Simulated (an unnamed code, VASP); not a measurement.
# ZrO2 in two plane-wave programs

One calculation is typed for both programs; each brings its own data sets. How far apart do they land? Of the first pair: The cell is taken from a series of runs on this material, whose earlier steps may have relaxed, scaled, displaced or heated it; both programs get it as it stands.

Program: the unnamed code. Level of theory: plane waves, with VASP 6.6.1 beside it; PBEsol. Results are calculated unless marked as measured.

**1. Set-up**

Symmetry: Pca2_1, No. 29, orthorhombic system. The conventional cell has a = 5.257 Å, b = 5.050 Å, c = 5.071 Å, α = 90.00°, β = 90.00°, γ = 90.00°. Nearest to Zr lie 7 O at 2.03 to 2.25 Å. O has 3 Zr at 2.03 to 2.15 Å nearest. Nearest to O lie 4 Zr at 2.13 to 2.25 Å. Farther neighbours and most contacts between anions are not listed.

Structure file:

```
Zr O
1.0
     5.25670    0.00000    0.00000
     0.00000    5.05022    0.00000
     0.00000    0.00000    5.07051
Zr O
4 8
Cartesian
  5.0923 3.7010 3.8165
  0.1644 1.3493 1.2812
  2.4639 1.3493 3.8165
  2.7928 3.7010 1.2812
  3.3269 4.6970 4.5199
  1.9298 0.3532 1.9846
  0.6985 0.3532 4.5199
  4.5582 4.6970 1.9846
  4.0378 2.3327 5.0701
  1.2189 2.7176 2.5348
  1.4095 2.7176 5.0701
  3.8472 2.3327 2.5348
```

**2. VASP: relaxation of cell and atoms, PBEsol**

The relaxed volume is the usual yardstick between codes: in a stiff, nearly cubic crystal its relative difference is about their pressure difference at one cell divided by the bulk modulus.

Lines of VASP's logs that name or quote its potential files are left out.

File INCAR:

```
SYSTEM = ZrO2
PREC = Accurate
ENCUT = 600
EDIFF = 1E-07
NELM = 120
ISMEAR = -1
SIGMA = 0.02
LREAL = .FALSE.
ALGO = Normal
GGA = PS
NBANDS = 60
LASPH = .TRUE.
LORBIT = 11
LWAVE = .FALSE.
LCHARG = .FALSE.
ISIF = 3
IBRION = 2
NSW = 80
EDIFFG = -0.005
GGA_COMPAT = .FALSE.
NELMIN = 4
EFERMI = MIDGAP
KPAR = 2
```

File POSCAR:

```
ZrO2
1.0
    5.2566994738      0.0000000000      0.0000000000
    0.0000000000      5.0502206091      0.0000000000
    0.0000000000      0.0000000000      5.0705103706
Zr O
4 8
Direct
    0.9687236364      0.7328301491      0.7526781320
    0.0312763636      0.2671698509      0.2526781320
    0.4687236364      0.2671698509      0.7526781320
    0.5312763636      0.7328301491      0.2526781320
    0.6328833189      0.9300572921      0.8914034608
    0.3671166811      0.0699427079      0.3914034608
    0.1328833189      0.0699427079      0.8914034608
    0.8671166811      0.9300572921      0.3914034608
    0.7681275413      0.4618930864      0.9999184073
    0.2318724587      0.5381069136      0.4999184073
    0.2681275413      0.5381069136      0.9999184073
    0.7318724587      0.4618930864      0.4999184073
```

File KPOINTS:

```
Automatic mesh
0
Gamma
5 6 6
0 0 0
```

Potentials, in the order of the species: Zr_sv and O (PBE family, release 64).

Launch:

```
$ mpirun -np 2 vasp_std
```

Numbers of over 12 decimals in the logs are rounded to 6 here.

What it wrote:

```text
[banner, memory and clock lines left out]
running    2 mpi-ranks, on    1 nodes
 distrk:  each k-point on    1 cores,    2 groups
 distr:  one band on    1 cores,    1 groups

 POSCAR found type information on POSCAR ZrO
 POSCAR found :  2 types and      12 ions
|                                                                             |
|               ----> ADVICE to this user running VASP <----                  |
|                                                                             |
|     You enforced a specific xc type in the INCAR file but a different       |
|     [... a line on the potential file left out ...]
|     I HOPE YOU KNOW WHAT YOU ARE DOING!                                     |
|                                                                             |

 LDA part: xc-table for (Slater+PW92), standard interpolation
 POSCAR, INCAR and KPOINTS ok, starting setup
 FFT: planning ... GRIDC
 FFT: planning ... GRID_SOFT
 FFT: planning ... GRID
 WAVECAR not read
 entering main loop
       N       E                     dE             d eps       ncg     rms          rms(c)
DAV:   1     0.101065688603E+04    0.10107E+04   -0.58447E+04  5760   0.183E+03
DAV:   2    -0.525960333714E+02   -0.10633E+04   -0.10200E+04  6828   0.489E+02
DAV:   3    -0.136112370712E+03   -0.83516E+02   -0.83003E+02  7712   0.130E+02
DAV:   4    -0.141882130066E+03   -0.57698E+01   -0.57639E+01  9112   0.273E+01
DAV:   5    -0.142132732614E+03   -0.25060E+00   -0.25058E+00  7412   0.448E+00    0.534E+01
DAV:   6    -0.120174503394E+03    0.21958E+02   -0.11191E+02  7296   0.480E+01    0.230E+01
DAV:   7    -0.120163572391E+03    0.10931E-01   -0.83332E+00  7984   0.116E+01    0.133E+01
DAV:   8    -0.120080780459E+03    0.82792E-01   -0.88998E-01  6656   0.464E+00    0.118E+00
DAV:   9    -0.120072026118E+03    0.87543E-02   -0.17552E-01  7280   0.162E+00    0.829E-01
DAV:  10    -0.120072010720E+03    0.15398E-04   -0.28031E-02  7072   0.925E-01    0.398E-01
DAV:  11    -0.120072369976E+03   -0.35926E-03   -0.22356E-03  7128   0.249E-01    0.536E-02
DAV:  12    -0.120072380342E+03   -0.10366E-04   -0.51851E-04  6736   0.107E-01    0.834E-02
DAV:  13    -0.120072354521E+03    0.25821E-04   -0.26955E-04  6508   0.807E-02    0.309E-02
DAV:  14    -0.120072350995E+03    0.35262E-05   -0.29439E-05  7220   0.267E-02    0.393E-03
DAV:  15    -0.120072351675E+03   -0.67984E-06   -0.22865E-06  7876   0.698E-03    0.266E-03
DAV:  16    -0.120072351563E+03    0.11194E-06   -0.21706E-07  4980   0.245E-03    0.429E-04
DAV:  17    -0.120072351503E+03    0.60390E-07   -0.30806E-08  3516   0.100E-03
   1 F= -.12007235E+03 E0= -.12007235E+03  d E =-.120072E+03
[...]
2 F= -.12007219E+03 E0= -.12007219E+03  d E =0.160051E-03
[...]
3 F= -.12007255E+03 E0= -.12007255E+03  d E =-.196375E-03
[...]
4 F= -.12007259E+03 E0= -.12007259E+03  d E =-.456267E-04
[...]
5 F= -.12007261E+03 E0= -.12007261E+03  d E =-.604099E-04
[...]
6 F= -.12007261E+03 E0= -.12007261E+03  d E =-.631361E-04
 curvature:  -1.02 expect dE=-0.310E-04 dE for cont linesearch -0.326E-09
 trial: gam= 0.43514 g(F)=  0.286E-04 g(S)=  0.173E-05 ort =-0.153E-06 (trialstep = 0.109E+01)
 search vector abs. value=  0.442E-04
 bond charge predicted
       N       E                     dE             d eps       ncg     rms          rms(c)
DAV:   1    -0.120072624324E+03   -0.13233E-04   -0.13462E-02  5760   0.563E-01    0.274E-02
DAV:   2    -0.120072638513E+03   -0.14189E-04   -0.24437E-04  7016   0.725E-02    0.132E-02
DAV:   3    -0.120072635601E+03    0.29117E-05   -0.14217E-05  8360   0.171E-02    0.589E-03
DAV:   4    -0.120072635327E+03    0.27410E-06   -0.21601E-06  7696   0.699E-03    0.368E-03
DAV:   5    -0.120072635693E+03   -0.36629E-06   -0.31437E-07  5160   0.228E-03    0.138E-03
DAV:   6    -0.120072635849E+03   -0.15538E-06   -0.85426E-08  3464   0.150E-03    0.367E-04
DAV:   7    -0.120072635902E+03   -0.53005E-07   -0.23913E-08  3372   0.696E-04
   7 F= -.12007264E+03 E0= -.12007264E+03  d E =-.248879E-04
 trial-energy change:   -0.000025  1 .order   -0.000025   -0.000033   -0.000018
 step:   2.3761(harm=  2.3761)  dis= 0.00140  next Energy=  -120.072647 (dE=-0.360E-04)
 reached required accuracy - stopping structural energy minimisation
```

From OUTCAR (step 2):

```text
ion  position               nearest neighbor table
   1  0.969  0.733  0.753-   7 2.03  10 2.13   9 2.13   5 2.15   8 2.15  11 2.24  12 2.25   4 3.42
                             4 3.42   2 3.47   2 3.47   3 3.53   3 3.53   2 3.72   2 3.72   3 3.77
   2  0.031  0.267  0.253-   8 2.03   9 2.13  10 2.13   6 2.15   7 2.15  12 2.24  11 2.25   3 3.42
                             3 3.42   1 3.47   1 3.47   4 3.53   4 3.53   1 3.72   1 3.72   4 3.77
   3  0.469  0.267  0.753-   5 2.03  12 2.13  11 2.13   7 2.15   6 2.15   9 2.24  10 2.25   2 3.42
                             2 3.42   4 3.47   4 3.47   1 3.53   1 3.53   4 3.72   4 3.72   1 3.77
   4  0.531  0.733  0.253-   6 2.03  11 2.13  12 2.13   8 2.15   5 2.15  10 2.24   9 2.25   1 3.42
                             1 3.42   3 3.47   3 3.47   2 3.53   2 3.53   3 3.72   3 3.72   2 3.77
   5  0.633  0.930  0.891-   3 2.03   1 2.15   4 2.15
   6  0.367  0.070  0.391-   4 2.03   2 2.15   3 2.15
   7  0.133  0.070  0.891-   1 2.03   3 2.15   2 2.15
   8  0.867  0.930  0.391-   2 2.03   4 2.15   1 2.15
   9  0.768  0.462  1.000-   2 2.13   1 2.13   3 2.24   4 2.25
  10  0.232  0.538  0.500-   1 2.13   2 2.13   4 2.24   3 2.25
  11  0.268  0.538  1.000-   4 2.13   3 2.13   1 2.24   2 2.25
  12  0.732  0.462  0.500-   3 2.13   4 2.13   2 2.24   1 2.25

  LATTYP: Found a simple orthorhombic cell.
 ALAT       =     5.0502206091
 B/A-ratio  =     1.0040175990
 C/A-ratio  =     1.0408851178

 Subroutine GETGRP returns: Found  4 space group operations
 (whereof  1 operations were pure point group operations)

The static configuration has the point symmetry C_1 .
 The point group associated with its full space group is C_2v.

 Found     48 irreducible k-points:

   k-points           NKPTS =     48   k-points in BZ     NKDIM =     48   number of bands    NBANDS=     60

   dimension x,y,z NGX =    42 NGY =   40 NGZ =   42
   dimension x,y,z NGXF=    84 NGYF=   80 NGZF=   84

   ENCUT  =  600.0 eV  44.10 Ry    6.64 a.u.  10.50 10.09 10.13*2*pi/ulx,y,z

   NELECT =      96.0000    total number of electrons

 k-points in reciprocal lattice and weights: Automatic mesh
   0.00000000  0.00000000  0.00000000       0.006
   0.20000000  0.00000000  0.00000000       0.011
   0.40000000  0.00000000  0.00000000       0.011
   0.00000000  0.16666667  0.00000000       0.011
   0.20000000  0.16666667  0.00000000       0.022
   0.40000000  0.16666667  0.00000000       0.022
   0.00000000  0.33333333  0.00000000       0.011
   0.20000000  0.33333333  0.00000000       0.022
   0.40000000  0.33333333  0.00000000       0.022
[...]
0.20000000  0.50000000  0.50000000       0.011
   0.40000000  0.50000000  0.50000000       0.011

 average (electrostatic) potential at core
       1 -75.7718       2 -75.7718       3 -75.7718       4 -75.7718       5 -66.8494
       6 -66.8494       7 -66.8494       8 -66.8494       9 -67.2699      10 -67.2699
      11 -67.2699      12 -67.2699

 E-fermi :   8.2862

 k-point     1 :       0.0000    0.0000    0.0000
  band No.  band energies     occupation
    ...
     44       5.4278      2.00000
     45       5.5778      2.00000
     46       6.1042      2.00000
     47       6.2461      2.00000
     48       6.3583      2.00000
     49      10.7423      0.00000
     50      10.7726      0.00000
     51      10.9755      0.00000
     52      11.3041      0.00000
     53      11.3429      0.00000
    ...

 k-point     2 :       0.2000    0.0000    0.0000
  band No.  band energies     occupation
    ...
     44       5.4845      2.00000
     45       5.6830      2.00000
     46       5.9159      2.00000
     47       6.0495      2.00000
     48       6.1644      2.00000
     49      10.8023      0.00000
     50      10.8128      0.00000
     51      11.0704      0.00000
     52      11.2870      0.00000
     53      11.4273      0.00000
    ...

 k-point     3 :       0.4000    0.0000    0.0000
  band No.  band energies     occupation
    ...
     44       5.6163      2.00000
     45       5.6258      2.00000
     46       5.8067      2.00000
     47       5.9139      2.00000
     48       5.9590      2.00000
     49      10.8980      0.00000
     50      10.9006      0.00000
     51      11.2251      0.00000
     52      11.3378      0.00000
     53      11.3528      0.00000
    ...

  Total        0.0067117     -0.0048008      0.0109041      0.0000000      0.0000000      0.0000000
  in kB        0.0798131     -0.0570889      0.1296675      0.0000000      0.0000000      0.0000000
  external PRESSURE =       0.0507973 kB  Pullay stress =       0.0000000 kB

  energy-cutoff  :      600.00
  volume of cell :      134.73
      direct lattice vectors                 reciprocal lattice vectors
     5.256841884  0.000000000  0.000000000     0.190228282  0.000000000  0.000000000
     0.000000000  5.053491516  0.000000000     0.000000000  0.197882988  0.000000000
     0.000000000  0.000000000  5.071684360     0.000000000  0.000000000  0.197173154

 POSITION                                       TOTAL-FORCE (eV/Angst)
 -----------------------------------------------------------------------------------
      5.09266      3.70306      3.81731        -0.000473     -0.001259      0.002569
      0.16418      1.35043      1.28146         0.000473      0.001259      0.002569
      2.46424      1.35043      3.81731        -0.000473      0.001259      0.002569
      2.79260      3.70306      1.28146         0.000473     -0.001259      0.002569
      3.32755      4.69856      4.52117        -0.002501      0.002121     -0.002601
      1.92929      0.35493      1.98532         0.002501     -0.002121     -0.002601
      0.69913      0.35493      4.52117        -0.002501     -0.002121     -0.002601
      4.55771      4.69856      1.98532         0.002501      0.002121     -0.002601
      4.03590      2.33333      5.07106        -0.004188     -0.002698      0.000033
      1.22094      2.72017      2.53522         0.004188      0.002698      0.000033
      1.40748      2.72017      5.07106        -0.004188      0.002698      0.000033
      3.84936      2.33333      2.53522         0.004188     -0.002698      0.000033
 -----------------------------------------------------------------------------------
    total drift:                                0.000000      0.000000     -0.000299

  FREE ENERGIE OF THE ION-ELECTRON SYSTEM (eV)
  ---------------------------------------------------
  free  energy   TOTEN  =      -120.0726359016 eV

  energy  without entropy=     -120.0726359016  energy(sigma->0) =     -120.07263590

 reached required accuracy - stopping structural energy minimisation

 total charge
# of ion       s       p       d       tot
------------------------------------------
    1        2.185   6.060   1.409   9.653
    2        2.185   6.060   1.409   9.653
    3        2.185   6.060   1.409   9.653
    4        2.185   6.060   1.409   9.653
    5        1.557   3.510   0.000   5.067
    6        1.557   3.510   0.000   5.067
    7        1.557   3.510   0.000   5.067
    8        1.557   3.510   0.000   5.067
    9        1.554   3.526   0.000   5.080
   10        1.554   3.526   0.000   5.080
   11        1.554   3.526   0.000   5.080
   12        1.554   3.526   0.000   5.080
--------------------------------------------------
tot         21.185  52.381   5.637  79.203

[... 3 further parts left out ...]
```

CONTCAR:

```
ZrO2
   1.00000000000000
     5.2568418840234816    0.0000000000000000    0.0000000000000000
     0.0000000000000000    5.0534915157067077    0.0000000000000000
     0.0000000000000000    0.0000000000000000    5.0716843596949239
  Zr              O
     4     8
Direct
     0.9687680249823079    0.7327733345018225    0.7526703037069804
     0.0312319750176921    0.2672266654981776    0.2526703037069804
     0.4687680249823079    0.2672266654981776    0.7526703037069804
     0.5312319750176921    0.7327733345018225    0.2526703037069804
     0.6329937373814830    0.9297649206214267    0.8914527592601037
     0.3670062626185171    0.0702350793785734    0.3914527592601038
     0.1329937373814829    0.0702350793785734    0.8914527592601037
     0.8670062626185170    0.9297649206214267    0.3914527592601038
     0.7677432406061376    0.4617253707427919    0.9998769371329159
     0.2322567593938625    0.5382746292572080    0.4998769371329159
     0.2677432406061375    0.5382746292572080    0.9998769371329159
     0.7322567593938624    0.4617253707427919    0.4998769371329159
```

The run keeps the 4 symmetry operations of its start, so it cannot find a distortion of lower symmetry.

(Continued in part 2 of 3.)

[Lines on the potential files, build, host, timing and source positions are cut from VASP's logs without a mark.]

[Logs are printed without paths, hosts, clocks, repeated set-up lines and the standing remarks that a program may print on its own settings, such as how far it seeks lower states.]

[Hosts, paths, dates, database ids (printed as entryN), source tags and the programs' standing remarks are cut or masked in the printed files.]

[VASP runs that did not converge can be left out without a line of their own.]
